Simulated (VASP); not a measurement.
# LaPt5: cell size against the level of theory, part 3 of 3

How close do the usual functionals, with and without dispersion, come to the cell of LaPt5? The start is a cell from a database of measured crystal structures.

VASP 6.6.1, plane waves and PAW; the level of theory is named at each step.

Still holding for the runs below: This run has no spin polarisation. Its electron count is odd, so without a moment it is a metal by construction. The k-mesh is coarse for a metal.

So far. Step 3 (Relaxation with LDA): It ends at 18.03 Å³/atom, -1.6 % from the start, with 0.02 GPa left. The conventional cell has a = 5.354 and c = 4.359 Å. Step 4 (Relaxation with PBE): It ends at 19.01 Å³/atom, +3.7 % from the start, with -0.01 GPa left. The conventional cell has a = 5.449 and c = 4.436 Å.

### Step 5. Relaxation with r2SCAN (continued)

Level of this step: r2SCAN; plane waves and PAW (La, Pt) (VASP).

Relaxation path:

```csv
step,energy less that of the first step (eV),largest force (eV/Å),pressure (GPa),volume (Å³)
1,0.0000,0.0000,4.30,109.94
2,0.1317,0.0000,-8.55,117.95
3,-0.0301,0.0000,-0.07,112.27
4,-0.0301,0.0000,0.02,112.22
5,-0.0301,0.0000,0.02,112.24
```

```
conventional cell, symmetrised  before  after  change
                         a (Å)   5.386  5.424  +0.7 %
                         b (Å)   5.386  5.424  +0.7 %
                         c (Å)   4.376  4.405  +0.7 %
              volume (Å³/atom)   18.32  18.71  +2.1 %
```

The relaxed structure:

```xyz
6
Lattice="5.4240 0.0000 0.0000 -2.7120 4.6973 0.0000 0.0000 0.0000 4.4053" Properties=species:S:1:pos:R:3 pbc="T T T"
La    0.0000    0.0000    0.0000
Pt    0.0000    3.1315    0.0000
Pt    2.7120    1.5658    0.0000
Pt    2.7120    0.0000    2.2026
Pt    1.3560    2.3486    2.2026
Pt   -1.3560    2.3486    2.2026
```

It ends at 18.71 Å³/atom, +2.1 % from the start, with 0.02 GPa left. The conventional cell has a = 5.424 and c = 4.405 Å.

### Step 6. Relaxation with PBEsol + D3(BJ)

This step: PBEsol with D3(BJ); plane waves and PAW (La, Pt) (VASP 6.6.1).

A dispersion term adds the long-range attraction that semilocal functionals lack. D3 with Becke-Johnson damping keeps a finite attraction at short range.

INCAR reads:

```
SYSTEM = LaPt5
PREC = Accurate
ENCUT = 520
EDIFF = 1E-06
NELM = 100
ISMEAR = -1
SIGMA = 0.05
LREAL = .FALSE.
ALGO = Normal
GGA = PS
IVDW = 12
NBANDS = 37
LASPH = .TRUE.
LORBIT = 11
LWAVE = .FALSE.
LCHARG = .FALSE.
KPAR = 2
IBRION = 2
NSW = 60
ISIF = 3
EDIFFG = -0.01
```

POSCAR reads:

```
LaPt5
1.0
    5.3860000000      0.0000000000      0.0000000000
   -2.6930000000      4.6644128248      0.0000000000
    0.0000000000      0.0000000000      4.3760000000
La Pt
1 5
Direct
    0.0000000000      0.0000000000      0.0000000000
    0.3333333333      0.6666666667      0.0000000000
    0.6666666667      0.3333333333      0.0000000000
    0.5000000000      0.0000000000      0.5000000000
    0.5000000000      0.5000000000      0.5000000000
    0.0000000000      0.5000000000      0.5000000000
```

KPOINTS reads:

```
Automatic mesh
0
Gamma
5 5 5
0 0 0
```

PAW data sets: La and Pt (PBE family, release 64).

Launch:

```bash
$ mpirun -np 2 vasp_std
```

The program printed:

```text
[banner, memory and clock lines left out]
running    2 mpi-ranks, on    1 nodes
[...]
[... a notice as in an earlier step ...]

 LDA part: xc-table for (Slater+PW92), standard interpolation
 POSCAR, INCAR and KPOINTS ok, starting setup
[...]
entering main loop
       N       E                     dE             d eps       ncg     rms          rms(c)
[... 18 cycles as in an earlier step ...]
   1 F= -.48615606E+02 E0= -.48594956E+02  d E =-.486156E+02
[... from here on, the cycles between the ionic steps are left out ...]
   2 F= -.48176932E+02 E0= -.48155728E+02  d E =0.438673E+00
   3 F= -.48689431E+02 E0= -.48668892E+02  d E =-.738253E-01
   4 F= -.48689496E+02 E0= -.48668954E+02  d E =-.738899E-01
   5 F= -.48689479E+02 E0= -.48668938E+02  d E =-.738731E-01
   6 F= -.48690464E+02 E0= -.48670493E+02  d E =-.984798E-03
   7 F= -.48690494E+02 E0= -.48670451E+02  d E =-.101481E-02
   8 F= -.48690408E+02 E0= -.48670355E+02  d E =0.856172E-04
   9 F= -.48690514E+02 E0= -.48670468E+02  d E =-.200052E-04
[...]
reached required accuracy - stopping structural energy minimisation
```

It took 6.8 min on 2 MPI ranks of AMD EPYC 7R43, shared host; peak memory 0.46 GiB; 14 min of CPU time.

OUTCAR, selected parts (step 6):

```text
 Edisp (eV)   -4.18690

 Edisp (eV)   -4.19195

  Total       0.00435     0.00435     0.00733     0.00000     0.00000     0.00000
  in kB       0.06542     0.06542     0.11036     0.00000     0.00000     0.00000
  external pressure =        0.08 kB  Pullay stress =        0.00 kB

 POSITION                                       TOTAL-FORCE (eV/Angst)
 -----------------------------------------------------------------------------------
      0.00000      0.00000     -0.00000        -0.000000      0.000000      0.000000
     -0.00000      3.07144     -0.00000        -0.000000      0.000000     -0.000000
      2.65994      1.53572     -0.00000         0.000000     -0.000000      0.000000
      2.65994      0.00000      2.17149         0.000000     -0.000000      0.000000
      1.32997      2.30358      2.17149        -0.000000     -0.000000      0.000000
     -1.32997      2.30358      2.17149         0.000000      0.000000      0.000000
 -----------------------------------------------------------------------------------
    total drift:                               -0.000000     -0.000000     -0.000000

  FREE ENERGIE OF THE ION-ELECTRON SYSTEM (eV)
  ---------------------------------------------------
  free  energy   TOTEN  =       -48.6905136181 eV

  energy  without entropy=      -48.6504214749  energy(sigma->0) =      -48.67046755

[... 2 parts as in an earlier step ...]

[... 2 further parts left out ...]
[key lines of the parts left out:]
E-fermi :  10.5805
```

Dispersion corrections of this kind ignore metallic screening and tend to overbind metals.

It ends at 17.74 Å³/atom, -3.2 % from the start, with 0.01 GPa left. The conventional cell has a = 5.320 and c = 4.343 Å. Against plain PBEsol, the dispersion term moves a by -1.1 % and c by -0.7 %.

### Step 7. The cells as a table

This step: relaxed cells at several levels; plane waves and PAW (VASP 6.6.1).

Derived from the runs above.

Lengths are those of the conventional cell; cost is the wall time of each run, as given at its step, times its ranks, without the set-up around it. Results by level, by row:

| level | volume (Å³/atom) | change from the start (%) | a (Å) | c (Å) | cost (core minutes) |
| --- | --- | --- | --- | --- | --- |
| PBEsol | 18.27 | -0.3 | 5.378 | 4.376 | 7.4 |
| LDA | 18.03 | -1.6 | 5.354 | 4.359 | 5.97 |
| PBE | 19.01 | 3.7 | 5.449 | 4.436 | 6.2 |
| r2SCAN | 18.71 | 2.1 | 5.424 | 4.405 | 34 |
| PBEsol + D3(BJ) | 17.74 | -3.2 | 5.32 | 4.343 | 13.6 |

### Step 8. Summary of results

```json
{"volume, PBEsol": "18.27 Å³/atom", "volume, LDA": "18.03 Å³/atom", "volume, PBE": "19.01 Å³/atom", "volume, r2SCAN": "18.71 Å³/atom", "volume, PBEsol + D3(BJ)": "17.74 Å³/atom"}
```

In words: For LaPt5 the levels give volumes between 17.74 Å³/atom (PBEsol + D3(BJ)) and 19.01 Å³/atom (PBE), a spread of 7.2 %, while the cost of the finished runs spans a factor of 5.7. Against the volume of the start, a cell from experiment, PBEsol comes nearest (-0.3 %) and PBE lies farthest (+3.7 %); thermal expansion is in that cell alone. Within 2 % of it: PBEsol and LDA. The costs hold the number of ionic steps as well as the price of the functional. Against the listed lengths the levels give a from -1.2 % to +1.2 % and c from -0.8 % to +1.4 %. Adding D3(BJ) to PBEsol changes the volume by -2.9 % (a by -1.1 % and c by -0.7 %). Pairwise corrections of the D and TS kind ignore the screening in a metal, so they may overbind here. Within 0.02 Å all end in space group P6/mmm; the runs can't lower the symmetry of the start. The k-sampling is coarse for a metal, so the Fermi level, pressures and the shape of the cell carry errors. Spin-orbit coupling is left out. Each is a single relaxation on the plane waves of the start cell, so larger changes of volume carry a basis-set error that was not tested here. Zero-point and thermal expansion are not included.

[Lines on the potential files, build, host, timing and source positions are cut from VASP's logs without a mark.]

[Logs are printed without paths, hosts, clocks, repeated set-up lines and the standing remarks that a program may print on its own settings, such as how far it seeks lower states.]

[Hosts, paths, dates, database ids (printed as entryN), source tags and the programs' standing remarks are cut or masked in the printed files.]

[A measured line is paired with the nearest computed mode of its activity, which favours agreement.]

[In band tables of VASP the shares of atoms and orbitals are scaled to a sum of 1 inside the atoms' spheres.]
